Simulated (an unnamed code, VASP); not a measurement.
## Zr (Zirconium): VASP beside the unnamed code

Aim: how closely do two programs agree when they are given the same cell, functional and k mesh? The structure shown is the end of the VASP relaxation below.

Main program and level: unnamed code; plane waves, with VASP 6.6.1 beside it; single point at PBEsol with D3(BJ).

### Step 1. The structure

Symmetry: P6_3/mmc, No. 194, hexagonal system. The conventional cell has a = 3.116 Å, b = 3.116 Å, c = 5.038 Å, α = 90.00°, β = 90.00°, γ = 120.00°. Nearest to Zr lie 12 Zr at 3.10 to 3.12 Å.

As a file:

```xyz
2
Lattice="3.1162 0.0000 0.0000 -1.5581 2.6987 0.0000 0.0000 0.0000 5.0382" Properties=species:S:1:pos:R:3 pbc="T T T"
Zr    1.5581    0.8996    3.7786
Zr    0.0000    1.7992    1.2595
```

### Step 2. VASP: relaxation, PBEsol with D3(BJ)

This run makes the geometry at which the two programs are then compared.

Lines of VASP's logs that name or quote its potential files are left out.

File INCAR:

```
SYSTEM = Zr
PREC = Accurate
ENCUT = 450
EDIFF = 1E-06
NELM = 100
ISMEAR = 1
SIGMA = 0.15
LREAL = .FALSE.
ALGO = Normal
GGA = PS
IVDW = 12
NBANDS = 18
LORBIT = 11
LWAVE = .FALSE.
LCHARG = .FALSE.
KPAR = 4
IBRION = 2
NSW = 30
ISIF = 4
EDIFFG = -0.01
```

File POSCAR:

```
Zr
1.0
    3.1179249872      0.0000000000      0.0000000000
   -1.5589624936      2.7002022461      0.0000000000
    0.0000000000      0.0000000000      5.0326861703
Zr
2
Direct
    0.6666666667      0.3333333333      0.7500000000
    0.3333333333      0.6666666667      0.2500000000
```

File KPOINTS:

```
Automatic mesh
0
Gamma
16 16 10
0 0 0
```

The projector-augmented-wave data sets are Zr_sv (PBE family, release 64).

Launch:

```sh
$ mpirun -np 4 vasp_std
```

Numbers of over 12 decimals in the logs are rounded to 6 here.

The program printed:

```text
[banner, memory and clock lines left out]
running    4 mpi-ranks, on    1 nodes
 distrk:  each k-point on    1 cores,    4 groups
 distr:  one band on    1 cores,    1 groups

 POSCAR found type information on POSCAR Zr
 POSCAR found :  1 types and       2 ions
|                                                                             |
|               ----> ADVICE to this user running VASP <----                  |
|                                                                             |
|     You enforced a specific xc type in the INCAR file but a different       |
|     [... a line on the potential file left out ...]
|     I HOPE YOU KNOW WHAT YOU ARE DOING!                                     |
|                                                                             |

 LDA part: xc-table for (Slater+PW92), standard interpolation
 POSCAR, INCAR and KPOINTS ok, starting setup
 FFT: planning ... GRIDC
 FFT: planning ... GRID_SOFT
 FFT: planning ... GRID
 WAVECAR not read
 entering main loop
       N       E                     dE             d eps       ncg     rms          rms(c)
DAV:   1     0.195599399325E+03    0.19560E+03   -0.12515E+04  6504   0.120E+03
DAV:   2    -0.379974853722E+01   -0.19940E+03   -0.19619E+03  7560   0.363E+02
DAV:   3    -0.184714041991E+02   -0.14672E+02   -0.14540E+02 11770   0.702E+01
DAV:   4    -0.188022190578E+02   -0.33081E+00   -0.33024E+00  7392   0.111E+01
DAV:   5    -0.188123860285E+02   -0.10167E-01   -0.10164E-01  9684   0.132E+00    0.179E+01
DAV:   6    -0.182204101536E+02    0.59198E+00   -0.88661E-01  6968   0.760E+00    0.748E+00
DAV:   7    -0.181065927959E+02    0.11382E+00   -0.62332E-01  9478   0.547E+00    0.116E+00
DAV:   8    -0.181119005504E+02   -0.53078E-02   -0.39560E-02  8448   0.163E+00    0.269E-01
DAV:   9    -0.181121330625E+02   -0.23251E-03   -0.12389E-03  8330   0.335E-01    0.320E-02
DAV:  10    -0.181121035543E+02    0.29508E-04   -0.33874E-05  9034   0.403E-02    0.240E-02
DAV:  11    -0.181121051267E+02   -0.15724E-05   -0.98067E-06  6980   0.366E-02    0.328E-03
DAV:  12    -0.181121049846E+02    0.14206E-06   -0.27530E-07  3926   0.374E-03
   1 F= -.19378932E+02 E0= -.19379410E+02  d E =-.193789E+02
 curvature:   0.00 expect dE= 0.000E+00 dE for cont linesearch  0.000E+00
 trial: gam= 0.00000 g(F)=  0.343E-47 g(S)=  0.745E-04 ort = 0.000E+00 (trialstep = 0.100E+01)
 search vector abs. value=  0.745E-04
 bond charge predicted
       N       E                     dE             d eps       ncg     rms          rms(c)
DAV:   1    -0.181124645306E+02   -0.35940E-03   -0.18273E-02  6540   0.116E+00    0.987E-02
DAV:   2    -0.181122214433E+02    0.24309E-03   -0.54398E-04  6980   0.172E-01    0.456E-02
DAV:   3    -0.181121551493E+02    0.66294E-04   -0.23463E-04  8104   0.105E-01    0.764E-03
DAV:   4    -0.181121554824E+02   -0.33300E-06   -0.31297E-06  6120   0.168E-02
   2 F= -.19378982E+02 E0= -.19379441E+02  d E =-.504637E-04
 trial-energy change:   -0.000050  1 .order   -0.000053   -0.000075   -0.000032
 step:   1.7656(harm=  1.7656)  dis= 0.00000  next Energy=   -19.378998 (dE=-0.658E-04)
 reached required accuracy - stopping structural energy minimisation
```

OUTCAR, selected parts (step 2):

```text
ion  position               nearest neighbor table
   1  0.667  0.333  0.750-   2 3.09   2 3.09   2 3.09   2 3.09   2 3.09   2 3.09
   2  0.333  0.667  0.250-   1 3.09   1 3.09   1 3.09   1 3.09   1 3.09   1 3.09

  LATTYP: Found a hexagonal cell.
 ALAT       =     3.1179249872
 C/A-ratio  =     1.6141139351

 Subroutine GETGRP returns: Found 24 space group operations
 (whereof 12 operations were pure point group operations)

The static configuration has the point symmetry D_3d.
 The point group associated with its full space group is D_6h.

 Found    180 irreducible k-points:

   k-points           NKPTS =    180   k-points in BZ     NKDIM =    180   number of bands    NBANDS=     18

   dimension x,y,z NGX =    24 NGY =   24 NGZ =   36
   dimension x,y,z NGXF=    48 NGYF=   48 NGZF=   72

   ENCUT  =  450.0 eV  33.07 Ry    5.75 a.u.   5.39  5.39  8.70*2*pi/ulx,y,z

   NELECT =      24.0000    total number of electrons

 k-points in reciprocal lattice and weights: Automatic mesh
   0.00000000  0.00000000  0.00000000       0.000
   0.06250000  0.00000000  0.00000000       0.002
   0.12500000  0.00000000  0.00000000       0.002
   0.18750000  0.00000000  0.00000000       0.002
   0.25000000  0.00000000  0.00000000       0.002
   0.31250000 -0.00000000  0.00000000       0.002
   0.37500000  0.00000000  0.00000000       0.002
   0.43750000  0.00000000  0.00000000       0.002
   0.50000000  0.00000000  0.00000000       0.001
[...]
0.37500000  0.25000000  0.50000000       0.002
   0.31250000  0.31250000  0.50000000       0.002

 Edisp (eV)   -1.26683

 average (electrostatic) potential at core
       1 -73.0765       2 -73.0765

 E-fermi :   9.9653

 k-point     1 :       0.0000    0.0000    0.0000
  band No.  band energies     occupation
    ...
      6     -16.0079      2.00000
      7     -15.9876      2.00000
      8     -15.9876      2.00000
      9       4.1312      2.00000
     10       6.6452      2.00000
     11      10.8419     -0.00000
     12      10.8419     -0.00000
     13      10.8540     -0.00000
     14      11.4117     -0.00000
     15      11.5950     -0.00000
    ...

 k-point     2 :       0.0625    0.0000    0.0000
  band No.  band energies     occupation
    ...
      6     -16.0277      2.00000
      7     -16.0141      2.00000
      8     -15.9927      2.00000
      9       4.2560      2.00000
     10       6.7621      2.00000
     11      10.4623     -0.00003
     12      10.9582     -0.00000
     13      11.1345     -0.00000
     14      11.1625     -0.00000
     15      11.4815     -0.00000
    ...

 k-point     3 :       0.1250    0.0000    0.0000
  band No.  band energies     occupation
    ...
      7     -16.0331      2.00000
      8     -16.0079      2.00000
      9       4.6147      2.00000
     10       7.0826      2.00000
     11       9.9969      0.65155
     12      10.4639     -0.00003
     13      11.1498     -0.00000
     14      11.3026     -0.00000
     15      11.5417     -0.00000
     16      11.9404     -0.00000
    ...

 Edisp (eV)   -1.26683

  Total       0.41543     0.41543     0.44495     0.00000     0.00000    -0.00000
  in kB      15.70884    15.70884    16.82507     0.00000     0.00000    -0.00000
  external pressure =       16.08 kB  Pullay stress =        0.00 kB

  energy-cutoff  :      450.00
  volume of cell :       42.37
      direct lattice vectors                 reciprocal lattice vectors
     3.116219253  0.000000000  0.000000000     0.320901682  0.185272673  0.000000000
    -1.558109626  2.698725037  0.000000000     0.000000000  0.370545345  0.000000000
     0.000000000  0.000000000  5.038197192     0.000000000  0.000000000  0.198483696

 POSITION                                       TOTAL-FORCE (eV/Angst)
 -----------------------------------------------------------------------------------
      1.55811      0.89958      3.77865         0.000000      0.000000      0.000000
     -0.00000      1.79915      1.25955        -0.000000     -0.000000      0.000000
 -----------------------------------------------------------------------------------
    total drift:                               -0.000000      0.000000     -0.000000

  FREE ENERGIE OF THE ION-ELECTRON SYSTEM (eV)
  ---------------------------------------------------
  free  energy   TOTEN  =       -19.3789824003 eV

  energy  without entropy=      -19.3803584897  energy(sigma->0) =      -19.37944110

 reached required accuracy - stopping structural energy minimisation

 total charge
# of ion       s       p       d       tot
------------------------------------------
    1        2.252   5.958   1.737   9.948
    2        2.252   5.958   1.737   9.948
--------------------------------------------------
tot          4.504  11.917   3.474  19.895

[... 3 further parts left out ...]
```

Dispersion corrections of this kind ignore metallic screening and tend to overbind metals. The run keeps the 24 symmetry operations of its start, so it cannot find a distortion of lower symmetry.

### Step 3. The unnamed code: single point, PBEsol with D3(BJ)

The unnamed code runs on its default PAW (the set named soft_2) files.

The same cell, functional, mesh and smearing now go to the unnamed code, which takes its cutoff from its data sets.

File input.yaml:

```yaml
crystal:
  lattice:
    - [3.11621925, 0.0, 0.0]
    - [-1.55810963, 2.69872504, 0.0]
    - [0.0, 0.0, 5.03819719]
  atoms:
    - { symbol: Zr, position: [0.66666667, 0.33333333, 0.75] }
    - { symbol: Zr, position: [0.33333333, 0.66666667, 0.25] }
hamiltonian:
  xc: pbesol
  pseudopotentials: { kind: paw }
  dispersion: d3bj
kpoints:
  mp_grid: { grid: [16, 16, 10] }
scf:
  occupations: { method: methfessel_paxton, width: 0.15 }
  n_extra_bands: 4
output:
  forces: true
  stress: true
  eigenvalues: true
  write_density: true
  write_potential: true
  elf: true
  volumetric_format: npy
```

Launch:

```sh
$ dft run input.yaml --threads 2 --pin off --max-ram 4608MiB --backend cpu --events-out ev --progress --plain --runs-dir out
```

The program printed:

```text
scf.n_extra_bands = 4 over 12 filled bands (N_el = 24.0): the run solves 16 bands
Engine: dft, x86_64-unknown-linux-gnu
Pseudopotentials: kind: paw
Pseudopotential: Zr, paw, valence charge 12, recommended cutoff 420 eV (normal), Zr.paw
Functional definition: PBEsol
  exchange = pbesol_x
  correlation = pbesol_c
Crystal: 2 atoms, lattice volume = 42.370 Å³
Basis set: ecut = 420 eV, 833 PW (Γ), exchange–correlation on 48×48×72 points (8 copies of the dense FFT grid, shifted against one another)
Bands: 16, of which v1, the nominal top of the filled ones, is band 12 counted from 1 (11 counted from 0)
Symmetry: 24 space group operations
Space group: P63/mmc (ITA 194), of the structure as read, at distance tolerance 3.5e-5 Å
k-points: 180 of 2560
Non-local potential: Zr, projectors of the file, l = 0: 3, l = 1: 2, l = 2: 2, l = 3: 2
PAW form: soft (Blöchl's): semilocal exchange-correlation on the pseudo side does not see the compensation charge
PAW frozen core: Zr, regenerated for the run's functional, and the local potential with it (the file was generated under x = pbe(κ = 0.804, μ = 0.219515), c = pbe(β = 0.066725))
PAW one-centre angular grid: Zr, 590 points (default); XC on 64 Gauss nodes
Initial density: superposition of atomic densities (neutral atoms: chi_scale 0, normalization atom), corrected by the library's trained network
Initial wavefunctions: pseudopotential atomic-orbital guess
Functional: x = pbesol(κ = 0.804, μ = 0.123457), c = pbesol(β = 0.046)
SCF iter   1: F=—  HF=-8258.491440 eV  |F-HF|=—  |Δ(HF+E_count)|=         —  Δρ=3.78e-3  dr2=2.51e-3  ethr=1.77e-3  ⟨swp⟩=4.8  Hψ=12109  notcnv=0
preconditioner: auto → none  [metal: Δε(μ)=0.025 eV  Ē_g=3.403 eV  σ=0.150 eV  W_gap=0.14  n_scr=8 (ndim 8)  ℏωp=16.1 eV  f_vac=0.000  D(μ)=2.01/eV (n_scr^D=22)  sad-step TF]
SCF iter   2: F=—  HF=-8258.490461 eV  |F-HF|=—  |Δ(HF+E_count)|=   9.79e-4  S|Δr|=    0.00e0  Δρ=2.20e-3  dr2=8.42e-4  ethr=1.04e-5  ⟨swp⟩=2.8  Hψ=6265  notcnv=0
SCF iter   3: F=—  HF=-8258.490515 eV  |F-HF|=—  |Δ(HF+E_count)|=   5.38e-5  S|Δr|=    0.00e0  Δρ=3.14e-4  dr2=3.63e-5  ethr=3.51e-6  ⟨swp⟩=2.1  Hψ=3467  notcnv=0
SCF iter   4: F=—  HF=-8258.490494 eV  |F-HF|=—  |Δ(HF+E_count)|=   2.06e-5  S|Δr|=    0.00e0  Δρ=9.35e-5  dr2=1.47e-6  ethr=1.51e-7  ⟨swp⟩=2.5  Hψ=4691  notcnv=0
SCF iter   5: F=-8258.490494 eV  HF=-8258.490494 eV  |F-HF|=5.87e-8  |Δ(HF+E_count)|=   2.73e-7  S|Δr|=    0.00e0  Δρ=1.74e-5  dr2=8.10e-8  ethr=4.17e-10  ⟨swp⟩=6.0  Hψ=18398  notcnv=0
SCF 1 converged in 5 iterations: F = -8258.490494 eV  dr2 = 8.10e-8
  greatest PAW one-centre occupation: 0.997 electrons in one spin orbital (limit 2), on the Zr atom at site 1 (counted from 0), in its partial waves of l = 0
SCF converged after 5 iterations
Stability not checked: this state was not tested for a lower state beside it, because cold or Methfessel-Paxton smearing, or corrected tetrahedra, fill the levels in a way that the test cannot read (fill_not_monotonic; see scf.lower_state_search)
Free energy (F): -8258.490494 eV
Harris-Foulkes:  -8258.490494 eV  (|F-HF|=5.87e-8)
Internal energy: -8258.491866 eV  (E = F + TS)
E sigma→0 (E₀):  -8258.490837 eV
Entropy (-TS):   0.001372 eV (0.686 meV/atom)
Fermi energy:    15.477148 eV
--- Per-component energies (eV) ---
  E_band       = -155.254095
  E_kinetic    = 670.520675
  E_local      = -1167.371246  (includes V_loc(G=0)·N_el)
  E_nonlocal   = 165.294054
  E_hartree    = 361.530862
  E_xc         = -322.314383
  E_vxc        = -382.564911  (∫ρ·V_xc dr)
  E_paw        = -5800.912806  (= ΣΔE_a)
  E_vpaw       = -164.185367  (= ΣTr[D̂ρ^β])
  E_aug_tail   = 0.000048  (compensation charges beyond the density's cutoff)
  E_ewald      = -2164.303256
  E_disp       = -1.267257  (pairwise vdW)
  E_core_change = 0.331441  (= ΣΔE_core)
  E_smearing   = 0.001372  (= −TS)
  E_closure    = 0.000000  (closes the sum)
  Σ components = -8258.490494   (vs F -8258.490494, Δ=0.00e0)
--- Forces (eV/Å), atoms counted from 1 ---
  atom   1  Zr    -0.00000000     0.00000000    -0.00000000
  atom   2  Zr     0.00000000    -0.00000000     0.00000000
  max |Σ_I F_I| component: 9.25e-18 eV/Å
--- Stress (GPa, compression-positive) ---
        1.442626       0.000000       0.000000
        0.000000       1.442626       0.000000
        0.000000       0.000000       1.550844
  P = ⅓ Tr σ = 1.4787 GPa (14.787 kbar)
--- Band table (eV; the first three rows and the last of 180) ---
  k-point 0: bands = [... 8 lower, 9.6532, 12.1605, 16.3530, 16.3530, 16.3644, 16.9250, 17.1057, 17.1057]
  k-point 1: bands = [... 8 lower, 9.7454, 12.1659, 16.2949, 16.3080, 16.3080, 16.7452, 17.0381, 17.0381]
  k-point 2: bands = [... 8 lower, 10.0127, 12.1622, 16.1039, 16.2233, 16.2233, 16.3046, 16.8645, 16.8645]
  k-point 179: bands = [... 8 lower, 13.6652, 13.6652, 14.2478, 14.2478, 15.5347, 15.5347, 17.5994, 17.5994]
```

It took 2.1 s on 2 threads of Intel Xeon 6975P-C (Granite Rapids), shared host; peak memory 0.46 GiB; 3.9 s of CPU time.

In the SCF lines HF is the Harris–Foulkes energy and dr2 the Hartree energy of the density residual, in eV; the loop may stop once dr2 is under the threshold and the program's other checks hold. Hψ counts applications of the Hamiltonian.

The run ends at a pressure of 1.48 GPa.

### Step 4. Side by side

Known differences besides the PAW data sets themselves: the cutoff is 420 eV in the unnamed code and 450 eV in VASP; the unnamed code makes its cores anew for this functional, VASP keeps those of its PBE data sets; VASP leaves aspherical gradient terms in its spheres out (LASPH is not set), the unnamed code keeps them. Total energies have different zeros and are not compared.

The two programs side by side:

```
      quantity  unnamed  VASP  difference
pressure (GPa)    1.48  1.61       -0.13
```

### Step 5. Results

```yaml
difference_in_pressure_single_point_pbesol_with_d3_bj_volume_scaled_by_0p985: -0.13 GPa
```

What this shows: The difference in pressure is -0.13 GPa (single point, PBEsol with D3(BJ)), within the 1 GPa picked in this series as the mark of a large difference. How closely two codes agree says nothing of how well the functional describes the real material.

[Lines on the potential files, build, host, timing and source positions are cut from VASP's logs without a mark.]

[Logs are printed without paths, hosts, clocks, repeated set-up lines and the standing remarks that a program may print on its own settings, such as how far it seeks lower states.]

[Hosts, paths, dates, database ids (printed as entryN), source tags and the programs' standing remarks are cut or masked in the printed files.]
